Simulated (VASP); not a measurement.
Wanted: the native input for a VASP 6.6.1 run.

| Item | Value |
| --- | --- |
| Task | single point |
| Functional | PBEsol |
| Potentials or basis | VASP PAW PBE potentials, release 64 (Zr_sv, Hg) |
| Cutoff | 520 eV |
| k mesh | 8 × 8 × 8 |
| Occupations | fermi-dirac, width 0.05 eV |
| Spin | no spin polarisation |
| Dipole correction | no |
| Further INCAR settings | ALGO = Normal; EDIFF = 1e-06; NBANDS = 32 |

The structure of ZrHg3 lies in POSCAR:

```
ZrHg3
1.0
    4.3359024730      0.0000000000      0.0000000000
    0.0000000000      4.3359024730      0.0000000000
    0.0000000000      0.0000000000      4.3359024730
Zr Hg
1 3
Direct
    0.0000000000      0.0000000000      0.0000000000
    0.0000000000      0.5000000000      0.5000000000
    0.5000000000      0.0000000000      0.5000000000
    0.5000000000      0.5000000000      0.0000000000
```

These files were run (other wordings do the same):

INCAR

```
ALGO = Normal
EDIFF = 1E-6
ENCUT = 520
GGA = PS
ISIF = 2
ISMEAR = -1
LASPH = T
LCHARG = T
LELF = T
LREAL = F
LVHAR = T
LWAVE = F
NBANDS = 32
NELM = 60
PREC = Accurate
SIGMA = 0.05
```

KPOINTS

```
k-points
0
Gamma
  8 8 8
```

Potentials or basis: VASP PAW PBE potentials, release 64 (Zr_sv, Hg).

Launch:

```bash
$ cat potpaw_PBE.64/Zr_sv/POTCAR potpaw_PBE.64/Hg/POTCAR > POTCAR
$ mpirun -np 1 vasp_std > vasp.out
```

It gave:

```json
{
 "Pressure": "2.5 GPa",
 "Band gap on the k mesh": "zero (bands 24 and 25 overlap by 2.12 eV)"
}
```

Caveat: the PAW data sets were made with another functional, which shifts forces and pressure a little; spin-orbit coupling is left out, which moves the levels of the heavy elements.

Run time: 47 s on 1 thread of Intel(R) Xeon(R) Platinum 8488C (Sapphire Rapids), with other jobs on the host, peak memory 0.22 GiB.
